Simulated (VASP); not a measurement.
# LiPb (P4/mmm) in VASP: a series of runs, part 2 of 2

VASP 6.6.1.

### Step 4. Single point, r2SCAN (strain +0.050 along x and y, +0.025 along z)

File POSCAR:

```
LiPb
1.0
    3.6981000000      0.0000000000      0.0000000000
    0.0000000000      3.6981000000      0.0000000000
    0.0000000000      0.0000000000      3.6100500000
Li Pb
1 1
Direct
    0.5000000000      0.5000000000      0.5000000000
    0.0000000000      0.0000000000      0.0000000000
```

File INCAR.step1:

```
  ALGO = Normal
  EDIFF = 1E-4
  ENCUT = 520
  GGA = PE
  ISMEAR = 0
  LASPH = T
  LCHARG = F
  LREAL = F
  LWAVE = T
  NBANDS = 16
  NELM = 100
  PREC = Accurate
  SIGMA = 0.15
```

File INCAR.step2:

```
  ALGO = Normal
  EDIFF = 1E-7
  ENCUT = 520
  ISIF = 2
  ISMEAR = 0
  ISTART = 1
  LASPH = T
  LCHARG = F
  LMIXTAU = T
  LREAL = F
  LWAVE = F
  METAGGA = R2SCAN
  NBANDS = 16
  NELM = 100
  PREC = Accurate
  SIGMA = 0.15
```

File KPOINTS:

```
k-points
0
Gamma
  14 14 14
```

Potentials or basis: VASP PAW PBE potentials, release 64 (Li_sv, Pb_d).

The run is started by

```bash
cat potpaw_PBE.64/Li_sv/POTCAR potpaw_PBE.64/Pb_d/POTCAR > POTCAR
cp INCAR.step1 INCAR
mpirun -np 1 vasp_std > vasp.out
cp INCAR.step2 INCAR
mpirun -np 1 vasp_std > vasp.out
```

OUTCAR:

```text
EDIFF = 1E-7
   ENCUT = 520
   ISIF = 2
   ISMEAR = 0
   ISTART = 1
   LASPH = T
   LREAL = F
   METAGGA = R2SCAN
   NELM = 100
   PREC = Accurate

 ion  position               nearest neighbor table
   1  0.500  0.500  0.500-   2 3.18   2 3.18   2 3.18   2 3.18   2 3.18   2 3.18   2 3.18   2 3.18

   2  0.000  0.000  0.000-   1 3.18   1 3.18   1 3.18   1 3.18   1 3.18   1 3.18   1 3.18   1 3.18

  LATTYP: Found a simple tetragonal cell.
 ALAT       =     3.6981000000
 C/A-ratio  =     0.9761904762

  Lattice vectors:

 A1 = (   3.6981000000,   0.0000000000,   0.0000000000)
 A2 = (   0.0000000000,   3.6981000000,   0.0000000000)
 A3 = (   0.0000000000,   0.0000000000,   3.6100500000)

Analysis of symmetry for initial positions (statically):
=====================================================================
 Subroutine PRICEL returns:
 Original cell was already a primitive cell.

 Routine SETGRP: Setting up the symmetry group for a
 simple tetragonal supercell.

 Subroutine GETGRP returns: Found 16 space group operations
 (whereof 16 operations were pure point group operations)
 out of a pool of 16 trial point group operations.

The static configuration has the point symmetry D_4h.

Analysis of symmetry for dynamics (positions and initial velocities):
=====================================================================
 Subroutine PRICEL returns:
 Original cell was already a primitive cell.

 Routine SETGRP: Setting up the symmetry group for a
 simple tetragonal supercell.

 Subroutine GETGRP returns: Found 16 space group operations
 (whereof 16 operations were pure point group operations)
 out of a pool of 16 trial point group operations.

[... 108 lines left out ...]
   POTIM  = 0.5000    time-step for ionic-motion
   TEBEG  =    0.0;   TEEND  =   0.0 temperature during run
   PSTRESS=    0.0 pullay stress
   NELECT =      17.0000    total number of electrons
   NUPDOWN=      -1.0000    fix difference up-down
   EMIN   =  10.00;   EMAX   =-10.00  energy-range for DOS
   EFERMI =   0.00;   METHOD = LEGACY
   ISMEAR =     0;   SIGMA  =   0.15  broadening in eV -4-tet -1-fermi 0-gaus
   EFERMI_NEDOS =   21; number of points for ismear=-14 and -15
   IALGO  =     38    algorithm
   IMIX   =      4    mixing-type and parameters
     AMIX     =   0.40;   BMIX     =  1.00
     AMIX_MAG =   1.60;   BMIX_MAG =  1.00
  volume/ion in A,a.u.               =      24.69       166.59
  Fermi-wavevector in a.u.,A,eV,Ry     =   1.147451  2.168369 17.914039  1.316645
  Thomas-Fermi vector in A             =   2.284131
   LORBIT       =      0    0 simple, 1 ext, 2 COOP (PROOUT), +10 PAW based schemes
   METAGGA = R2SCAN    functional components
   LHFCALC =     F    Hartree Fock is set to
   AEXX    =    0.0000 exact exchange contribution
   IVDW    =     0    specifies the selected vdW correction
   LEPSILON=     F    determine dielectric tensor
   LRPA    =     F    only Hartree local field effects (RPA)
 non-spin polarized calculation
 Gauss-broadening in eV      SIGMA  =   0.15
  energy-cutoff  :      520.00
  volume of cell :       49.37
 maximum number of plane-waves:      1352
 NGX is ok and might be reduce to    28
   NGX = 13   NGY = 13   NGZ = 13

 number of electron      16.9999991 magnetization

 Free energy of the ion-electron system (eV)
  ---------------------------------------------------
  ext. energy  EPLUGINS =         0.00000000
  ---------------------------------------------------
  free energy    TOTEN  =       -59.28118677 eV

  energy without entropy =      -59.27361915  energy(sigma->0) =      -59.27740296

 E-fermi :   4.5418     XC(G=0):  -9.6951

 val. band max:        4.5315412097   @ k =   0.2143   0.0714   0.2857
 cond. band min:       4.5454644513   @ k =   0.4286   0.2857   0.2857
 fundamental gap:      0.0139232416
 Fermi energy:         4.5418065737

 k-point     1 :       0.0000    0.0000    0.0000
  band No.  band energies     occupation
      1     -44.0018      2.00000
      2     -12.8174      2.00000
      3     -12.7965      2.00000
      4     -12.6239      2.00000
      5     -12.6152      2.00000
      6     -12.6152      2.00000
[... 433 lines left out ...]
      3     -12.6972      2.00000
      4     -12.6572      2.00000
      5     -12.6332      2.00000
      6     -12.6319      2.00000
[... 8 lines left out ...]
     15      15.7916      0.00000
     16      17.8865      0.00000

 [... further k-points ...]
[... 5 lines left out ...]
  --------------------------------------------------------------------------------------
  -------------------------------------------------------------------------------------
  Total       -1.0551644     -1.0551644     -0.8510763      0.0000000      0.0000000     -0.0000000
  in kB      -34.2420844    -34.2420844    -27.6190384      0.0000000      0.0000000     -0.0000000
  external PRESSURE =     -32.0344024 kB  Pullay stress =       0.0000000 kB

 VOLUME and BASIS-vectors are now :
 -----------------------------------------------------------------------------
  energy-cutoff  :      520.00
  volume of cell :       49.37
      direct lattice vectors                 reciprocal lattice vectors
     3.698100000  0.000000000  0.000000000     0.270409129  0.000000000  0.000000000
     0.000000000  3.698100000  0.000000000     0.000000000  0.270409129  0.000000000
     0.000000000  0.000000000  3.610050000     0.000000000  0.000000000  0.277004474

 POSITION                                       TOTAL-FORCE (eV/Angst)
 -----------------------------------------------------------------------------------
      1.84905      1.84905      1.80503         0.000000      0.000000      0.000000
      0.00000      0.00000      0.00000         0.000000      0.000000      0.000000
 -----------------------------------------------------------------------------------
    total drift:                                0.000000      0.000000      0.000000

  FREE ENERGIE OF THE ION-ELECTRON SYSTEM (eV)
  ---------------------------------------------------
  free  energy   TOTEN  =       -59.2811867691 eV

  energy  without entropy=      -59.2736191491  energy(sigma->0) =      -59.27740296
```

OUTCAR.step1:

```text
EDIFF = 1E-4
   ENCUT = 520
   GGA = PE
   ISMEAR = 0
   LASPH = T
[... 679 lines left out ...]
 -----------------------------------------------------------------------------------
      1.84905      1.84905      1.80503         0.000000      0.000000      0.000000
      0.00000      0.00000      0.00000         0.000000      0.000000      0.000000
 -----------------------------------------------------------------------------------
    total drift:                                0.000000      0.000000      0.000000

  FREE ENERGIE OF THE ION-ELECTRON SYSTEM (eV)
  ---------------------------------------------------
  free  energy   TOTEN  =        -6.0028040189 eV

  energy  without entropy=       -5.9953694064  energy(sigma->0) =       -5.99908671
```

OSZICAR.step1:

```text
N       E                     dE             d eps       ncg     rms          rms(c)
DAV:   1     0.133081257956E+03    0.13308E+03   -0.76839E+03  9248   0.111E+03
DAV:   2     0.342678538193E+01   -0.12965E+03   -0.12455E+03 10056   0.302E+02
DAV:   3    -0.579479730692E+01   -0.92216E+01   -0.91166E+01 17352   0.729E+01
DAV:   4    -0.603376879109E+01   -0.23897E+00   -0.23624E+00 11184   0.909E+00
DAV:   5    -0.604250411659E+01   -0.87353E-02   -0.87083E-02 15032   0.171E+00    0.102E+00
DAV:   6    -0.601004852115E+01    0.32456E-01   -0.43785E-02 12000   0.306E+00    0.510E-01
DAV:   7    -0.600325871297E+01    0.67898E-02   -0.16062E-02 12984   0.162E+00    0.159E-01
DAV:   8    -0.600279760177E+01    0.46111E-03   -0.10845E-03 13368   0.436E-01    0.161E-02
DAV:   9    -0.600280401889E+01   -0.64171E-05   -0.87342E-05  9736   0.865E-02
   1 F= -.60028040E+01 E0= -.59990867E+01  d E =-.743461E-02
```

Wall time 26 min (1 thread of Oxide Virtual Turin-like, shared host); peak memory 0.3 GiB.

What came out:

```yaml
Free_energy: -59.2812 eV
Band_gap_on_the_k_mesh: zero (an odd number of electrons rules out a gap without spin polarisation)
```

Levels at points of the mesh, in eV from the Fermi level:
```tsv
k point	band 6	band 7	band 8	band 9	band 10	band 11	band 12	band 13
(0.00, 0.00, 0.00)	-17.16	-10.49	2.16	2.16	2.69	5.31	6.39	6.75
(0.50, 0.00, 0.00)	-17.15	-9.16	-3.76	4.14	4.67	6.04	7.50	8.00
(0.50, 0.50, 0.00)	-17.07	-7.71	-2.62	-2.62	2.48	6.26	9.30	9.61
(0.00, 0.00, 0.50)	-17.16	-8.98	-3.74	4.31	4.31	5.83	7.62	7.62
(0.50, 0.00, 0.50)	-17.05	-7.52	-2.61	-2.49	2.62	5.90	8.95	9.14
(0.50, 0.50, 0.50)	-17.04	-6.19	-0.71	-0.52	-0.52	2.81	2.89	2.89
```

Caveat: the cell differs from its parent crystal (strain +0.050 along x and y, +0.025 along z); the cutoff is under 1.25 times the usual one of these potentials, so pressure, stress and relaxed cells hold a basis-set (Pulay) error; the PAW data sets were made with another functional, which shifts forces and pressure a little; spin-orbit coupling is left out, which moves the levels of the heavy elements.

### Step 5. The runs side by side

```tsv
cell	gap on the mesh (eV)
a = 3.698, b = 3.698, c = 3.522 Å, 2 atoms	none
a = 3.610, b = 3.610, c = 3.698 Å, 2 atoms	none
a = 3.698, b = 3.698, c = 3.610 Å, 2 atoms	none
```

Alike in all rows: task single point; level r2SCAN; potentials or basis VASP PAW PBE potentials, release 64 (Li_sv, Pb_d); no spin polarisation; k mesh 14 × 14 × 14; cutoff (eV) 520; smearing gaussian 0.15 eV.

Caveats: the cutoff is under 1.25 times the usual one of these potentials, so pressure, stress and relaxed cells hold a basis-set (Pulay) error; the PAW data sets were made with another functional, which shifts forces and pressure a little; spin-orbit coupling is left out, which moves the levels of the heavy elements.

Absolute energies hang on the potentials; compare differences alone.
